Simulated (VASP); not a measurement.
**Sr (fcc): computed properties**

All values below come from LDA (Ceperley-Alder, Perdew-Zunger), VASP's LDA PAW potentials (set 64) (plane waves; VASP).

```json
{
 "space_group": "Fm-3m (225)",
 "cell": "a = b = c = 5.7822 Å, α = β = γ = 90.00°",
 "volume_per_atom": "48.33 Å³/atom",
 "band gap": "none (metal)",
 "density": "3.01 g/cm³"
}
```

```cif
data_Sr
_chemical_formula_sum 'Sr1'
_space_group_name_H-M_alt 'P 1'
_space_group_IT_number 1
_cell_length_a 4.08863
_cell_length_b 4.08863
_cell_length_c 4.08863
_cell_angle_alpha 60.000
_cell_angle_beta 60.000
_cell_angle_gamma 60.000
loop_
_space_group_symop_operation_xyz
  'x, y, z'
loop_
_atom_site_label
_atom_site_type_symbol
_atom_site_fract_x
_atom_site_fract_y
_atom_site_fract_z
_atom_site_occupancy
Sr1 Sr 0.00000 0.00000 0.00000 1
```

Measured: a 6.045 Å at 0 K (the computed value is smaller), as given by Gábor I. Csonka et al., Physical Review B (2009), arXiv:0903.4037 [low-temperature or extrapolated to 0 K; zero-point anharmonic expansion removed].

The compound is Sr in the fcc structure. It was relaxed first, which changed the volume by -14 %. Symmetry was kept, so distortions that lower it aren't found.
